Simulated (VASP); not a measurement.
# SrNbO3 (Pm-3m) in VASP: notebook

The runs below take SrNbO3 through single point, relaxation of cell and atoms, with PBEsol.

Program: VASP 6.6.1. These are calculated values, not measurements. Logs are shortened: lines on timing, memory, paths and dates and some standing lists are left out, and cuts for length are marked.

### Step 1. The cell of the first run

The structure is cubic, space group Pm-3m (No. 221). The conventional cell has a = 4.018 Å, b = 4.018 Å, c = 4.018 Å, α = 90.00°, β = 90.00°, γ = 90.00°. Sr (site symmetry m-3m) has 12 O at 2.84 Å and 8 Nb at 3.48 Å within 3.7 Å. Within 2.7 Å of Nb (site symmetry m-3m) lie 6 O at 2.01 Å. O (site symmetry 4/mmm) has 2 Nb at 2.01 Å within 2.7 Å.

### Step 2. Single point, PBEsol

The input, INCAR:

```
  ALGO = Normal
  EDIFF = 1E-6
  ENCUT = 520
  GGA = PS
  ISIF = 2
  ISMEAR = 1
  LASPH = True
  LCHARG = False
  LREAL = False
  LWAVE = False
  NBANDS = 28
  NELM = 100
  PREC = Accurate
  SIGMA = 0.05
```

The input, KPOINTS:

```
k-points
0
Gamma
  6 6 6
```

The input, POSCAR:

```
SrNbO3
1.0
    4.0179970998      0.0000000000      0.0000000000
    0.0000000000      4.0179970998      0.0000000000
    0.0000000000      0.0000000000      4.0179970998
Sr Nb O
1 1 3
Direct
    0.5000000000      0.5000000000      0.5000000000
    0.0000000000      0.0000000000      0.0000000000
    0.0000000000      0.5000000000      0.0000000000
    0.0000000000      0.0000000000      0.5000000000
    0.5000000000      0.0000000000      0.0000000000
```

Potentials or basis: VASP PAW PBE potentials, release 64 (Sr_sv, Nb_sv, O).

On the command line:

```console
$ cat potpaw_PBE.64/Sr_sv/POTCAR potpaw_PBE.64/Nb_sv/POTCAR potpaw_PBE.64/O/POTCAR > POTCAR
$ mpirun -np 1 vasp_std > vasp.out
```

OUTCAR:

```text
EDIFF = 1E-6
   ENCUT = 520
   GGA = PS
   ISIF = 2
   ISMEAR = 1
   LASPH = True
   LREAL = False
   NELM = 100
   PREC = Accurate

 ion  position               nearest neighbor table
   1  0.500  0.500  0.500-   3 2.84   4 2.84   5 2.84   3 2.84   5 2.84   4 2.84   5 2.84   5 2.84
                             3 2.84   4 2.84   3 2.84   4 2.84   2 3.48   2 3.48   2 3.48   2 3.48
   2  0.000  0.000  0.000-   3 2.01   4 2.01   5 2.01   4 2.01   3 2.01   5 2.01   1 3.48   1 3.48
                             1 3.48   1 3.48   1 3.48   1 3.48   1 3.48   1 3.48
   3  0.000  0.500  0.000-   2 2.01   2 2.01   1 2.84   1 2.84   1 2.84   1 2.84
   4  0.000  0.000  0.500-   2 2.01   2 2.01   1 2.84   1 2.84   1 2.84   1 2.84
   5  0.500  0.000  0.000-   2 2.01   2 2.01   1 2.84   1 2.84   1 2.84   1 2.84

  LATTYP: Found a simple cubic cell.
 ALAT       =     4.0179970998

  Lattice vectors:

 A1 = (   4.0179970998,   0.0000000000,   0.0000000000)
 A2 = (   0.0000000000,   4.0179970998,   0.0000000000)
 A3 = (   0.0000000000,   0.0000000000,   4.0179970998)

Analysis of symmetry for initial positions (statically):
=====================================================================
 Subroutine PRICEL returns:
 Original cell was already a primitive cell.

 Routine SETGRP: Setting up the symmetry group for a
 simple cubic supercell.

 Subroutine GETGRP returns: Found 48 space group operations
 (whereof 48 operations were pure point group operations)
 out of a pool of 48 trial point group operations.

The static configuration has the point symmetry O_h .

Analysis of symmetry for dynamics (positions and initial velocities):
=====================================================================
 Subroutine PRICEL returns:
 Original cell was already a primitive cell.

 Routine SETGRP: Setting up the symmetry group for a
 simple cubic supercell.

 Subroutine GETGRP returns: Found 48 space group operations
 (whereof 48 operations were pure point group operations)
 out of a pool of 48 trial point group operations.

The dynamic configuration has the point symmetry O_h .

 Subroutine INISYM returns: Found 48 space group operations
 (whereof 48 operations are pure point group operations),
 and found     1 'primitive' translations

----------------------------------------------------------------------------------------

                                     Primitive cell

  volume of cell :      64.8678

  direct lattice vectors                    reciprocal lattice vectors
     4.017997100  0.000000000  0.000000000     0.248880219  0.000000000  0.000000000
     0.000000000  4.017997100  0.000000000     0.000000000  0.248880219  0.000000000
     0.000000000  0.000000000  4.017997100     0.000000000  0.000000000  0.248880219

  length of vectors
     4.017997100  4.017997100  4.017997100     0.248880219  0.248880219  0.248880219

  position of ions in fractional coordinates (direct lattice)
     0.500000000  0.500000000  0.500000000
     0.000000000  0.000000000  0.000000000
     0.000000000  0.500000000  0.000000000
     0.000000000  0.000000000  0.500000000
     0.500000000  0.000000000  0.000000000

  ion indices of the primitive-cell ions
   primitive index   ion index
                 1           1
                 2           2
                 3           3
                 4           4
                 5           5

----------------------------------------------------------------------------------------

 KPOINTS: k-points

Automatic generation of k-mesh.
 Grid dimensions read from file:
 generate k-points for:    6    6    6

 Generating k-lattice:

  Cartesian coordinates                     Fractional coordinates (reciprocal lattice)
     0.041480037  0.000000000  0.000000000     0.166666667  0.000000000  0.000000000
     0.000000000  0.041480037  0.000000000     0.000000000  0.166666667  0.000000000
     0.000000000  0.000000000  0.041480037     0.000000000  0.000000000  0.166666667

  Length of vectors
     0.041480037  0.041480037  0.041480037

  Shift w.r.t. Gamma in fractional coordinates (k-lattice)
     0.000000000  0.000000000  0.000000000

 Subroutine IBZKPT returns following result:
 ===========================================

 Found     20 irreducible k-points:

 Following reciprocal coordinates:
            Coordinates               Weight
  0.000000  0.000000  0.000000      1.000000
  0.166667  0.000000  0.000000      6.000000
  0.333333  0.000000  0.000000      6.000000
  0.500000  0.000000  0.000000      3.000000
  0.166667  0.166667  0.000000     12.000000
  0.333333  0.166667  0.000000     24.000000
[... 12 lines left out ...]
  0.500000  0.500000  0.333333      6.000000
  0.500000  0.500000  0.500000      1.000000
   k-points           NKPTS =     20   k-points in BZ     NKDIM =     20   number of bands    NBANDS=     28
   number of dos      NEDOS =    301   number of ions     NIONS =      5
   total plane-waves  NPLWV =  27000
   dimension x,y,z NGX =    30 NGY =   30 NGZ =   30
   dimension x,y,z NGXF=    60 NGYF=   60 NGZF=   60
   ions per type =               1   1   3
   NGX,Y,Z   is equivalent  to a cutoff of  12.41, 12.41, 12.41 a.u.
   NGXF,Y,Z  is equivalent  to a cutoff of  24.83, 24.83, 24.83 a.u.
 SYSTEM =  unknown system
   PREC   = accura    normal or accurate (medium, high low for compatibility)
   ISTART =      0    job   : 0-new  1-cont  2-samecut
   ICHARG =      2    charge: 1-file 2-atom 10-const
   ISPIN  =      1    spin polarized calculation?
   LNONCOLLINEAR =      F non collinear calculations
   LSORBIT =      F    spin-orbit coupling
   LASPH  =      T    aspherical Exc in radial PAW
   ENCUT  =  520.0 eV  38.22 Ry    6.18 a.u.   7.47  7.47  7.47*2*pi/ulx,y,z
   NELM   =    100;   NELMIN=  2; NELMDL= -5     # of ELM steps
   EDIFF  = 0.1E-05   stopping-criterion for ELM
   LREAL  =      F    real-space projection
   EDIFFG = 0.1E-04   stopping-criterion for IOM
   NSW    =      0    number of steps for IOM
   IBRION =     -1    ionic relax: 0-MD 1-quasi-New 2-CG
   NFREE  =      0    steps in history (QN), initial steepest desc. (CG)
   ISIF   =      2    stress and relaxation
   ISYM   =      2    0-nonsym 1-usesym 2-fastsym
   POTIM  = 0.5000    time-step for ionic-motion
   TEBEG  =    0.0;   TEEND  =   0.0 temperature during run
   PSTRESS=    0.0 pullay stress
   NELECT =      41.0000    total number of electrons
   NUPDOWN=      -1.0000    fix difference up-down
   EMIN   =  10.00;   EMAX   =-10.00  energy-range for DOS
   EFERMI =   0.00;   METHOD = LEGACY
   ISMEAR =     1;   SIGMA  =   0.05  broadening in eV -4-tet -1-fermi 0-gaus
   EFERMI_NEDOS =   21; number of points for ismear=-14 and -15
   IALGO  =     38    algorithm
   IMIX   =      4    mixing-type and parameters
     AMIX     =   0.40;   BMIX     =  1.00
     AMIX_MAG =   1.60;   BMIX_MAG =  1.00
  volume/ion in A,a.u.               =      12.97        87.55
  Fermi-wavevector in a.u.,A,eV,Ry     =   1.404947  2.654964 26.856201  1.973875
  Thomas-Fermi vector in A             =   2.527457
   LORBIT       =      0    0 simple, 1 ext, 2 COOP (PROOUT), +10 PAW based schemes
   GGA     = PS    functional components
   LHFCALC =     F    Hartree Fock is set to
   AEXX    =    0.0000 exact exchange contribution
   IVDW    =     0    specifies the selected vdW correction
   LEPSILON=     F    determine dielectric tensor
   LRPA    =     F    only Hartree local field effects (RPA)
 non-spin polarized calculation
 Methfessel and Paxton  Order N= 1 SIGMA  =   0.05
  energy-cutoff  :      520.00
  volume of cell :       64.87
 maximum number of plane-waves:      1775
 NGX is ok and might be reduce to    30
   NGX = 15   NGY = 15   NGZ = 15

 number of electron      40.9999978 magnetization

 Free energy of the ion-electron system (eV)
  ---------------------------------------------------
  ext. energy  EPLUGINS =         0.00000000
  ---------------------------------------------------
  free energy    TOTEN  =       -43.07099330 eV

  energy without entropy =      -43.07118987  energy(sigma->0) =      -43.07105882

 E-fermi :   7.7021     XC(G=0): -11.3910

 val. band max:        7.6868597807   @ k =   0.1667   0.1667   0.1667
 cond. band min:       7.7481253456   @ k =   0.1667   0.1667   0.1667
 fundamental gap:      0.0612655649
 Fermi energy:         7.7021433173

 k-point     1 :       0.0000    0.0000    0.0000
  band No.  band energies     occupation
      1     -48.7793      2.00000
      2     -28.5942      2.00000
      3     -25.0195      2.00000
      4     -25.0195      2.00000
      5     -25.0195      2.00000
      6     -12.8192      2.00000
[... 20 lines left out ...]
     27      10.8376      0.00000
     28      10.8376      0.00000

 k-point     2 :       0.1667    0.0000    0.0000
  band No.  band energies     occupation
      1     -48.7787      2.00000
      2     -28.5914      2.00000
      3     -25.0609      2.00000
      4     -25.0181      2.00000
      5     -25.0181      2.00000
      6     -12.8421      2.00000
[... 20 lines left out ...]
     27      10.8426      0.00000
     28      11.8156      0.00000

 k-point     3 :       0.3333    0.0000    0.0000
  band No.  band energies     occupation
      1     -48.7773      2.00000
      2     -28.5859      2.00000
      3     -25.1417      2.00000
      4     -25.0150      2.00000
      5     -25.0150      2.00000
      6     -12.9946      2.00000
[... 20 lines left out ...]
     27      11.4865      0.00000
     28      12.0455      0.00000

 k-point     4 :       0.5000    0.0000    0.0000
  band No.  band energies     occupation
      1     -48.7766      2.00000
      2     -28.5832      2.00000
      3     -25.1811      2.00000
      4     -25.0135      2.00000
      5     -25.0135      2.00000
      6     -13.0782      2.00000
[... 454 lines left out ...]
     27      12.7927      0.00000
     28      13.3633      0.00000

 k-point    19 :       0.5000    0.5000    0.3333
  band No.  band energies     occupation
      1     -48.7719      2.00000
      2     -28.5560      2.00000
      3     -25.1777      2.00000
      4     -25.1777      2.00000
      5     -25.1347      2.00000
      6     -11.6230      2.00000
[... 20 lines left out ...]
     27      13.0016      0.00000
     28      13.6341      0.00000

 k-point    20 :       0.5000    0.5000    0.5000
  band No.  band energies     occupation
      1     -48.7712      2.00000
      2     -28.5528      2.00000
      3     -25.1757      2.00000
      4     -25.1757      2.00000
      5     -25.1757      2.00000
      6     -11.3135      2.00000
[... 20 lines left out ...]
     27      13.2465      0.00000
     28      13.4910      0.00000

------------------------ aborting loop because EDIFF is reached ----------------------------------------

  FORCE on cell =-STRESS in cart. coord.  units (eV):
  Direction    XX          YY          ZZ          XY          YZ          ZX
  --------------------------------------------------------------------------------------
  -------------------------------------------------------------------------------------
  Total       -0.0028565     -0.0028565     -0.0028565      0.0000000     -0.0000000     -0.0000000
  in kB       -0.0705527     -0.0705527     -0.0705527      0.0000000     -0.0000000     -0.0000000
  external PRESSURE =      -0.0705527 kB  Pullay stress =       0.0000000 kB

 VOLUME and BASIS-vectors are now :
 -----------------------------------------------------------------------------
  energy-cutoff  :      520.00
  volume of cell :       64.87
      direct lattice vectors                 reciprocal lattice vectors
     4.017997100  0.000000000  0.000000000     0.248880219  0.000000000  0.000000000
     0.000000000  4.017997100  0.000000000     0.000000000  0.248880219  0.000000000
     0.000000000  0.000000000  4.017997100     0.000000000  0.000000000  0.248880219

 POSITION                                       TOTAL-FORCE (eV/Angst)
 -----------------------------------------------------------------------------------
      2.00900      2.00900      2.00900         0.000000      0.000000      0.000000
      0.00000      0.00000      0.00000         0.000000      0.000000      0.000000
      0.00000      2.00900      0.00000         0.000000      0.000000      0.000000
      0.00000      0.00000      2.00900         0.000000      0.000000      0.000000
      2.00900      0.00000      0.00000         0.000000      0.000000      0.000000
 -----------------------------------------------------------------------------------
    total drift:                                0.000000     -0.000000      0.000000

  FREE ENERGIE OF THE ION-ELECTRON SYSTEM (eV)
  ---------------------------------------------------
  free  energy   TOTEN  =       -43.0709932951 eV

  energy  without entropy=      -43.0711898695  energy(sigma->0) =      -43.07105882
```

It took 57 s on 1 thread of Intel Xeon 8259CL, shared host; peak memory 0.19 GiB.

Results:

| Item | Value |
| --- | --- |
| Free energy | -43.0710 eV |
| Pressure | 0.0 GPa |

Caveat: the PAW data sets were made with another functional, which shifts forces and pressure a little; an odd number of electrons without spin polarisation forces a metal; a magnetic or distorted state may lie lower.

### Step 3. Relaxation of cell and atoms, PBEsol

This run uses another cell than the first one, of 13.48 Å³/atom, 1.039 times its volume.

The input, INCAR:

```
PREC = Accurate
ENCUT = 600
EDIFF = 1E-7
ISMEAR = 1
SIGMA = 0.05
LREAL = False
LASPH = True
NELM = 80
ALGO = Normal
ISIF = 3
LWAVE = False
LCHARG = False
GGA = PS
IBRION = 2
NSW = 80
EDIFFG = -0.01
```

The input, KPOINTS:

```
regular mesh
0
Gamma
  6 6 6
```

Changes to POSCAR since step 2:

```diff
@@ -2,5 +2,5 @@
 1.0
-    4.0179970998      0.0000000000      0.0000000000
-    0.0000000000      4.0179970998      0.0000000000
-    0.0000000000      0.0000000000      4.0179970998
+    4.0696900000      0.0000000000      0.0000000000
+    0.0000000000      4.0696900000      0.0000000000
+    0.0000000000      0.0000000000      4.0696900000
 Sr Nb O
```

Potentials or basis: VASP PAW PBE potentials, release 64 (Sr_sv, Nb_sv, O).

On the command line:

```console
$ cat potpaw_PBE.64/Sr_sv/POTCAR potpaw_PBE.64/Nb_sv/POTCAR potpaw_PBE.64/O/POTCAR > POTCAR
$ mpirun -np 1 vasp_std > vasp.out
```

OUTCAR:

```text
PREC = Accurate
   ENCUT = 600
   EDIFF = 1E-7
   ISMEAR = 1
   LREAL = False
   LASPH = True
   NELM = 80
   ISIF = 3
   GGA = PS
   IBRION = 2
   NSW = 80
   EDIFFG = -0.01

 ion  position               nearest neighbor table
   1  0.500  0.500  0.500-   3 2.88   4 2.88   5 2.88   3 2.88   5 2.88   4 2.88   5 2.88   5 2.88
                             3 2.88   4 2.88   3 2.88   4 2.88   2 3.52   2 3.52   2 3.52   2 3.52
   2  0.000  0.000  0.000-   3 2.03   4 2.03   5 2.03   4 2.03   3 2.03   5 2.03   1 3.52   1 3.52
                             1 3.52   1 3.52   1 3.52   1 3.52   1 3.52   1 3.52
   3  0.000  0.500  0.000-   2 2.03   2 2.03   1 2.88   1 2.88   1 2.88   1 2.88
   4  0.000  0.000  0.500-   2 2.03   2 2.03   1 2.88   1 2.88   1 2.88   1 2.88
   5  0.500  0.000  0.000-   2 2.03   2 2.03   1 2.88   1 2.88   1 2.88   1 2.88

  LATTYP: Found a simple cubic cell.
 ALAT       =     4.0696900000

[... 190 lines left out ...]
  -------------------------------------------------------------------------------------
  Total       -2.8572472     -2.8572472     -2.8572472     -0.0000000      0.0000000     -0.0000000
  in kB      -67.9163621    -67.9163621    -67.9163621     -0.0000000      0.0000000     -0.0000000
  external PRESSURE =     -67.9163621 kB  Pullay stress =       0.0000000 kB
[... 65 lines left out ...]
--------------------------------------- Ionic step        3  -------------------------------------------

 number of electron      41.0000000 magnetization

 Free energy of the ion-electron system (eV)
  ---------------------------------------------------
  ext. energy  EPLUGINS =         0.00000000
  ---------------------------------------------------
  free energy    TOTEN  =       -43.08336756 eV

  energy without entropy =      -43.08356207  energy(sigma->0) =      -43.08343239

 E-fermi :   7.7084     XC(G=0): -11.3940

 val. band max:        7.6931852789   @ k =   0.1667   0.1667   0.1667
 cond. band min:       7.7542521553   @ k =   0.1667   0.1667   0.1667
 fundamental gap:      0.0610668764
 Fermi energy:         7.7083842577

 k-point     1 :       0.0000    0.0000    0.0000
  band No.  band energies     occupation
      1     -48.7732      2.00000
      2     -28.5876      2.00000
      3     -25.0142      2.00000
      4     -25.0142      2.00000
      5     -25.0142      2.00000
      6     -12.8185      2.00000
[... 561 lines left out ...]
  FREE ENERGIE OF THE ION-ELECTRON SYSTEM (eV)
  ---------------------------------------------------
  free  energy   TOTEN  =       -43.0833675570 eV

  energy  without entropy=      -43.0835620651  energy(sigma->0) =      -43.08343239

 reached required accuracy - stopping structural energy minimisation
```

It took 3.1 min on 1 thread of Intel Xeon 8259CL, shared host; peak memory 0.24 GiB.

Results:

```
Free energy                            : -43.0834 eV
Relaxed volume                         : 12.97 Å³/atom
Relaxed cell                           : a = 4.017 Å, b = 4.017 Å, c = 4.017 Å, α = 90.00°, β = 90.00°, γ = 90.00°
Space group after relaxing (to 0.05 Å) : Pm-3m (No. 221)
Energy gained by relaxing              : 11.4 meV/atom
Ionic steps                            : 3
Pressure after relaxing                : -0.1 GPa
```

The path:
| step | energy change (eV) | largest force (eV/Å) | pressure (GPa) | volume (Å³) |
| --- | --- | --- | --- | --- |
| 1 | 0.0000 | 0.0000 | -6.79 | 67.40 |
| 2 | 0.0215 | 0.0000 | 9.31 | 61.98 |
| 3 | -0.0571 | 0.0000 | -0.06 | 64.83 |

Final structure:
```
CELL_PARAMETERS angstrom
4.01717 0.00000 0.00000
0.00000 4.01717 0.00000
0.00000 0.00000 4.01717
ATOMIC_POSITIONS crystal
Sr 0.50000 0.50000 0.50000
Nb 0.00000 0.00000 0.00000
O 0.00000 0.50000 0.00000
O 0.00000 0.00000 0.50000
O 0.50000 0.00000 0.00000
```

Caveat: the PAW data sets were made with another functional, which shifts forces and pressure a little; an odd number of electrons without spin polarisation forces a metal; a magnetic or distorted state may lie lower.
